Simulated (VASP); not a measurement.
# LaTl (Pm-3m) in VASP: notebook, part 2 of 2

VASP 6.6.1. Earlier steps stand in the parts before.

## Step 4: Single point, PBEsol (cell and atoms relaxed tightly for response)

Input file INCAR:

```
PREC = Accurate
ENCUT = 520
EDIFF = 1E-6
ISMEAR = -1
SIGMA = 0.15
LREAL = False
LASPH = True
NELM = 100
ALGO = Normal
ISIF = 2
LWAVE = False
LCHARG = False
GGA = PS
NBANDS = 19
```

Input file KPOINTS:

```
regular mesh
0
Gamma
  10 10 10
```

Input file POSCAR:

```
LaTl
1.0
    3.9214846883      0.0000000000      0.0000000000
    0.0000000000      3.9214846883      0.0000000000
    0.0000000000      0.0000000000      3.9214846883
La Tl
1 1
Direct
    0.0000000000      0.0000000000      0.0000000000
    0.5000000000      0.5000000000      0.5000000000
```

Run with:

```bash
> cat potpaw_PBE.64/La/POTCAR potpaw_PBE.64/Tl_d/POTCAR > POTCAR
> mpirun -np 1 vasp_std > vasp.out
```

Run time: 34 s. Hardware: 1 thread of Intel Xeon 6975P-C (Granite Rapids), shared host; peak memory 0.23 GiB.

Results (log left out):

```yaml
Free_energy: -8.9658 eV
Pressure: -0.1 GPa
Band_gap_on_the_k_mesh: none (metal or under the smearing width)
```

Levels at points of the mesh, in eV from the Fermi level:
```tsv
k point	band 9	band 10	band 11	band 12	band 13	band 14	band 15	band 16
(0.00, 0.00, 0.00)	-11.30	-8.11	-0.35	-0.35	1.46	1.46	1.46	1.77
(0.50, 0.00, 0.00)	-11.21	-6.12	-3.22	-0.12	0.49	0.49	1.58	1.70
(0.50, 0.50, 0.00)	-11.11	-6.41	-0.49	-0.49	0.18	1.51	1.72	1.72
(0.50, 0.50, 0.50)	-11.11	-4.78	-2.54	-2.54	-2.54	1.79	1.79	1.79
```

Caveat: the PAW data sets were made with another functional, which shifts forces and pressure a little.

## Step 5: Relaxation of cell and atoms, PBEsol (cell and atoms relaxed tightly for response)

Input file INCAR:

```
SYSTEM = LaTl
ALGO = Normal
EDIFF = 1E-6
EDIFFG = -0.001
ENCUT = 600
GGA = PS
IBRION = 2
ISIF = 3
ISMEAR = -1
LASPH = .TRUE.
LCHARG = .FALSE.
LREAL = .FALSE.
LWAVE = .FALSE.
NELM = 100
NSW = 80
PREC = Accurate
SIGMA = 0.15
```

Input file KPOINTS:

```
k-points
0
G
  10 10 10
  0 0 0
```

Input file POSCAR:

```
LaTl
1.0
    3.9198133416      0.0000000000      0.0000000000
    0.0000000000      3.9198133416      0.0000000000
    0.0000000000      0.0000000000      3.9198133416
La Tl
1 1
Direct
    0.0000000000      0.0000000000      0.0000000000
    0.5000000000      0.5000000000      0.5000000000
```

Potentials or basis: VASP PAW PBE potentials, release 64 (La, Tl_d).

Run with:

```bash
> cat potpaw_PBE.64/La/POTCAR potpaw_PBE.64/Tl_d/POTCAR > POTCAR
> mpirun -np 1 vasp_std > vasp.out
```

OUTCAR:

```text
SYSTEM = LaTl
   EDIFF = 1E-6
   EDIFFG = -0.001
   ENCUT = 600
   GGA = PS
   IBRION = 2
   ISIF = 3
   ISMEAR = -1
   LASPH = .TRUE.
   LREAL = .FALSE.
   NELM = 100
   NSW = 80
   PREC = Accurate

 ion  position               nearest neighbor table
   1  0.000  0.000  0.000-   2 3.39   2 3.39   2 3.39   2 3.39   2 3.39   2 3.39   2 3.39   2 3.39

   2  0.500  0.500  0.500-   1 3.39   1 3.39   1 3.39   1 3.39   1 3.39   1 3.39   1 3.39   1 3.39

  LATTYP: Found a simple cubic cell.
 ALAT       =     3.9198133416

  Lattice vectors:

 A1 = (   3.9198133416,   0.0000000000,   0.0000000000)
 A2 = (   0.0000000000,   3.9198133416,   0.0000000000)
 A3 = (   0.0000000000,   0.0000000000,   3.9198133416)

Analysis of symmetry for initial positions (statically):
=====================================================================
 Subroutine PRICEL returns:
 Original cell was already a primitive cell.

 Routine SETGRP: Setting up the symmetry group for a
 simple cubic supercell.

 Subroutine GETGRP returns: Found 48 space group operations
 (whereof 48 operations were pure point group operations)
 out of a pool of 48 trial point group operations.

The static configuration has the point symmetry O_h .

Analysis of symmetry for dynamics (positions and initial velocities):
=====================================================================
 Subroutine PRICEL returns:
 Original cell was already a primitive cell.

 Routine SETGRP: Setting up the symmetry group for a
 simple cubic supercell.

 Subroutine GETGRP returns: Found 48 space group operations
 (whereof 48 operations were pure point group operations)
 out of a pool of 48 trial point group operations.

The dynamic configuration has the point symmetry O_h .

 Subroutine INISYM returns: Found 48 space group operations
 (whereof 48 operations are pure point group operations),
 and found     1 'primitive' translations

----------------------------------------------------------------------------------------

                                     Primitive cell

  volume of cell :      60.2277

  direct lattice vectors                    reciprocal lattice vectors
     3.919813342  0.000000000  0.000000000     0.255114189  0.000000000  0.000000000
     0.000000000  3.919813342  0.000000000     0.000000000  0.255114189  0.000000000
     0.000000000  0.000000000  3.919813342     0.000000000  0.000000000  0.255114189

  length of vectors
     3.919813342  3.919813342  3.919813342     0.255114189  0.255114189  0.255114189

  position of ions in fractional coordinates (direct lattice)
     0.000000000  0.000000000  0.000000000
     0.500000000  0.500000000  0.500000000

  ion indices of the primitive-cell ions
   primitive index   ion index
                 1           1
                 2           2

----------------------------------------------------------------------------------------

[... 102 lines left out ...]
  energy-cutoff  :      600.00
  volume of cell :       60.23
 maximum number of plane-waves:      2040
 NGX is ok and might be reduce to    32
   NGX = 15   NGY = 15   NGZ = 15

--------------------------------------- Ionic step        1  -------------------------------------------

 number of electron      23.9999996 magnetization

 Free energy of the ion-electron system (eV)
  ---------------------------------------------------
  ext. energy  EPLUGINS =         0.00000000
  ---------------------------------------------------
  free energy    TOTEN  =        -8.96603444 eV

  energy without entropy =       -8.83976747  energy(sigma->0) =       -8.90290095

------------------------ aborting loop because EDIFF is reached ----------------------------------------

  FORCE on cell =-STRESS in cart. coord.  units (eV):
  Direction    XX          YY          ZZ          XY          YZ          ZX
  --------------------------------------------------------------------------------------
  -------------------------------------------------------------------------------------
  Total        0.0069402      0.0069402      0.0069402      0.0000000      0.0000000      0.0000000
  in kB        0.1846228      0.1846228      0.1846228      0.0000000      0.0000000      0.0000000
  external PRESSURE =       0.1846228 kB  Pullay stress =       0.0000000 kB

 VOLUME and BASIS-vectors are now :
 -----------------------------------------------------------------------------
  energy-cutoff  :      600.00
  volume of cell :       60.23
      direct lattice vectors                 reciprocal lattice vectors
     3.919813342  0.000000000  0.000000000     0.255114189  0.000000000  0.000000000
     0.000000000  3.919813342  0.000000000     0.000000000  0.255114189  0.000000000
     0.000000000  0.000000000  3.919813342     0.000000000  0.000000000  0.255114189

 POSITION                                       TOTAL-FORCE (eV/Angst)
 -----------------------------------------------------------------------------------
      0.00000      0.00000      0.00000         0.000000      0.000000      0.000000
      1.95991      1.95991      1.95991         0.000000      0.000000      0.000000
 -----------------------------------------------------------------------------------
    total drift:                                0.000000      0.000000     -0.000000

  FREE ENERGIE OF THE ION-ELECTRON SYSTEM (eV)
  ---------------------------------------------------
  free  energy   TOTEN  =        -8.9660344362 eV

  energy  without entropy=       -8.8397674698  energy(sigma->0) =       -8.90290095

--------------------------------------- Ionic step        2  -------------------------------------------

 number of electron      23.9999996 magnetization

 Free energy of the ion-electron system (eV)
  ---------------------------------------------------
  ext. energy  EPLUGINS =         0.00000000
  ---------------------------------------------------
  free energy    TOTEN  =        -8.96603617 eV

  energy without entropy =       -8.83970649  energy(sigma->0) =       -8.90287133

 E-fermi :   8.1106     XC(G=0): -10.3795

 val. band max:        8.0646267984   @ k =   0.4000   0.2000   0.0000
 cond. band min:       8.1147487140   @ k =   0.5000   0.1000   0.0000
 fundamental gap:      0.0501219156
 Fermi energy:         8.1105729576

 k-point     1 :       0.0000    0.0000    0.0000
  band No.  band energies     occupation
      1     -24.8356      2.00000
      2      -8.3196      2.00000
      3      -8.3196      2.00000
      4      -8.3196      2.00000
      5      -3.3457      2.00000
      6      -3.3457      2.00000
[... 433 lines left out ...]
      3      -8.3523      2.00000
      4      -8.3507      2.00000
      5      -3.2967      2.00000
      6      -3.2188      2.00000
[... 8 lines left out ...]
     15       9.6352      0.00008
     16       9.8881      0.00001

 [... further k-points ...]

------------------------ aborting loop because EDIFF is reached ----------------------------------------

  FORCE on cell =-STRESS in cart. coord.  units (eV):
  Direction    XX          YY          ZZ          XY          YZ          ZX
  --------------------------------------------------------------------------------------
  -------------------------------------------------------------------------------------
  Total        0.0019445      0.0019445      0.0019445      0.0000000     -0.0000000      0.0000000
  in kB        0.0517015      0.0517015      0.0517015      0.0000000     -0.0000000      0.0000000
  external PRESSURE =       0.0517015 kB  Pullay stress =       0.0000000 kB

 VOLUME and BASIS-vectors are now :
 -----------------------------------------------------------------------------
  energy-cutoff  :      600.00
  volume of cell :       60.26
      direct lattice vectors                 reciprocal lattice vectors
     3.920469543 -0.000000000  0.000000000     0.255071488 -0.000000000  0.000000000
     0.000000000  3.920469543  0.000000000     0.000000000  0.255071488 -0.000000000
    -0.000000000  0.000000000  3.920469543    -0.000000000  0.000000000  0.255071488

 POSITION                                       TOTAL-FORCE (eV/Angst)
 -----------------------------------------------------------------------------------
      0.00000      0.00000      0.00000        -0.000000     -0.000000      0.000000
      1.96023      1.96023      1.96023         0.000000      0.000000      0.000000
 -----------------------------------------------------------------------------------
    total drift:                                0.000000      0.000000     -0.000000

  FREE ENERGIE OF THE ION-ELECTRON SYSTEM (eV)
  ---------------------------------------------------
  free  energy   TOTEN  =        -8.9660361710 eV

  energy  without entropy=       -8.8397064943  energy(sigma->0) =       -8.90287133

 reached required accuracy - stopping structural energy minimisation
```

It took 44 s on 1 thread of Intel Xeon 6975P-C (Granite Rapids), shared host; peak memory 0.25 GiB.

What came out:

| Property | Result |
| --- | --- |
| Free energy | -8.9660 eV |
| Relaxed volume | 30.13 Å³/atom |
| Relaxed cell | a = 3.920 Å, b = 3.920 Å, c = 3.920 Å, α = 90.00°, β = 90.00°, γ = 90.00° |
| Space group after relaxing (to 0.05 Å) | Pm-3m (No. 221) |
| Energy gained by relaxing | 0.0 meV/atom |
| Ionic steps | 2 |
| Pressure after relaxing | 0.0 GPa |
| Band gap on the k mesh | none (metal or under the smearing width) |

Final structure:
```
La Tl
1.0
     3.92047    0.00000    0.00000
     0.00000    3.92047    0.00000
     0.00000    0.00000    3.92047
La Tl
1 1
Direct
  0.00000 0.00000 0.00000
  0.50000 0.50000 0.50000
```

Caveat: the PAW data sets were made with another functional, which shifts forces and pressure a little.

## Step 6: The runs side by side

```tsv
task	cell	cutoff (eV)	smearing	gap on the mesh (eV)	pressure (GPa)	relaxed volume (Å³/atom)
single point	Pm-3m, 30.11 Å³/atom	520	gaussian 0.1 eV	none	-0.1	-
relaxation of cell and atoms	relaxed	600	gaussian 0.1 eV	none	0.0	30.09
single point	cell and atoms relaxed tightly for response	520	fermi-dirac 0.15 eV	none	-0.1	-
relaxation of cell and atoms	relaxed from: cell and atoms relaxed tightly for response	600	fermi-dirac 0.15 eV	none	0.0	30.13
```

Alike in all rows: level PBEsol; potentials or basis VASP PAW PBE potentials, release 64 (La, Tl_d); no spin polarisation; k mesh 10 × 10 × 10.

Caveats: the PAW data sets were made with another functional, which shifts forces and pressure a little.

Total energies depend on the potentials used, so only differences within one code and one set of settings carry meaning.
